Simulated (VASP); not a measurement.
Here is a VASP 6.6.1 calculation.

File INCAR:

```
SYSTEM = BeI2
PREC     = Accurate       ! precision mode
ENCUT    = 520            ! plane-wave cutoff, eV
EDIFF    = 1E-6           ! SCF threshold, eV
ISMEAR   = 0              ! smearing method
SIGMA    = 0.05           ! smearing width, eV
LREAL    = .False.        ! projectors in reciprocal space
LASPH    = .True.         ! aspherical terms in the spheres
NELM     = 60             ! most SCF steps
ALGO     = Normal         ! electronic algorithm
ISIF     = 2              ! what is computed and relaxed
LWAVE    = .False.        ! write WAVECAR
LCHARG   = .True.         ! write CHGCAR
LDIPOL   = .True.       
IDIPOL   = 3            
DIPOL    = 0.5 0.5 0.500
GGA      = PE             ! functional
LELF     = .True.         ! ELF
LVHAR    = .True.       
LVACPOTAV= .True.
```

The input KPOINTS:

```
Automatic mesh
0
Gamma
  5 5 1
  0 0 0
```

POSCAR

```
BeI2
1.0
    6.0250000000      0.0000000000      0.0000000000
    0.0000000000      6.0350000000      0.0000000000
    0.0000000000      0.0000000000     23.3310655200
I Be
8 4
Direct
    0.7213100000      0.5000000000      0.3214598148
    0.2786900000      0.0000000000      0.3214598148
    0.2786900000      0.5000000000      0.4360309010
    0.7213100000      0.0000000000      0.4360309010
    0.2213100000      0.0000000000      0.5639690990
    0.7786900000      0.5000000000      0.5639690990
    0.7786900000      0.0000000000      0.6785401852
    0.2213100000      0.5000000000      0.6785401852
    0.5000000000      0.7500000000      0.3787453579
    0.5000000000      0.2500000000      0.3787453579
    0.0000000000      0.2500000000      0.6212546421
    0.0000000000      0.7500000000      0.6212546421
```

Potentials or basis: VASP PAW PBE potentials, release 64 (I, Be).

Command:

```sh
$ cat potpaw_PBE.64/I/POTCAR potpaw_PBE.64/Be/POTCAR > POTCAR
$ mpirun -np 1 vasp_std > vasp.out
```

**Question.** What does it give for the ionisation potential of the upper face?

**Answer.** 6.20 eV.

**Question.** Estimate the band gap on the k mesh.

**Answer.** 4.03 eV, indirect (least direct gap 4.20 eV).

**Question.** Predict the largest force.

**Answer.** 0.103 eV/Å.

Forces on the atoms (eV/Å):
```
I   -0.011  0.000 -0.102
I    0.011  0.000 -0.102
I    0.009  0.000 -0.011
I   -0.009  0.000 -0.011
I   -0.009  0.000  0.011
I    0.009  0.000  0.011
I    0.011  0.000  0.102
I   -0.011  0.000  0.102
Be   0.000  0.000 -0.014
Be   0.000  0.000 -0.014
Be   0.000  0.000  0.014
Be   0.000  0.000  0.014
```

Caveat: spin-orbit coupling is left out, which moves the levels of the heavy elements.

Run time: the VASP run behind this took 3.8 min (wall time) on one MPI rank of Intel Xeon Platinum 8488C (Sapphire Rapids). The host was shared with other jobs, which can slow a run.
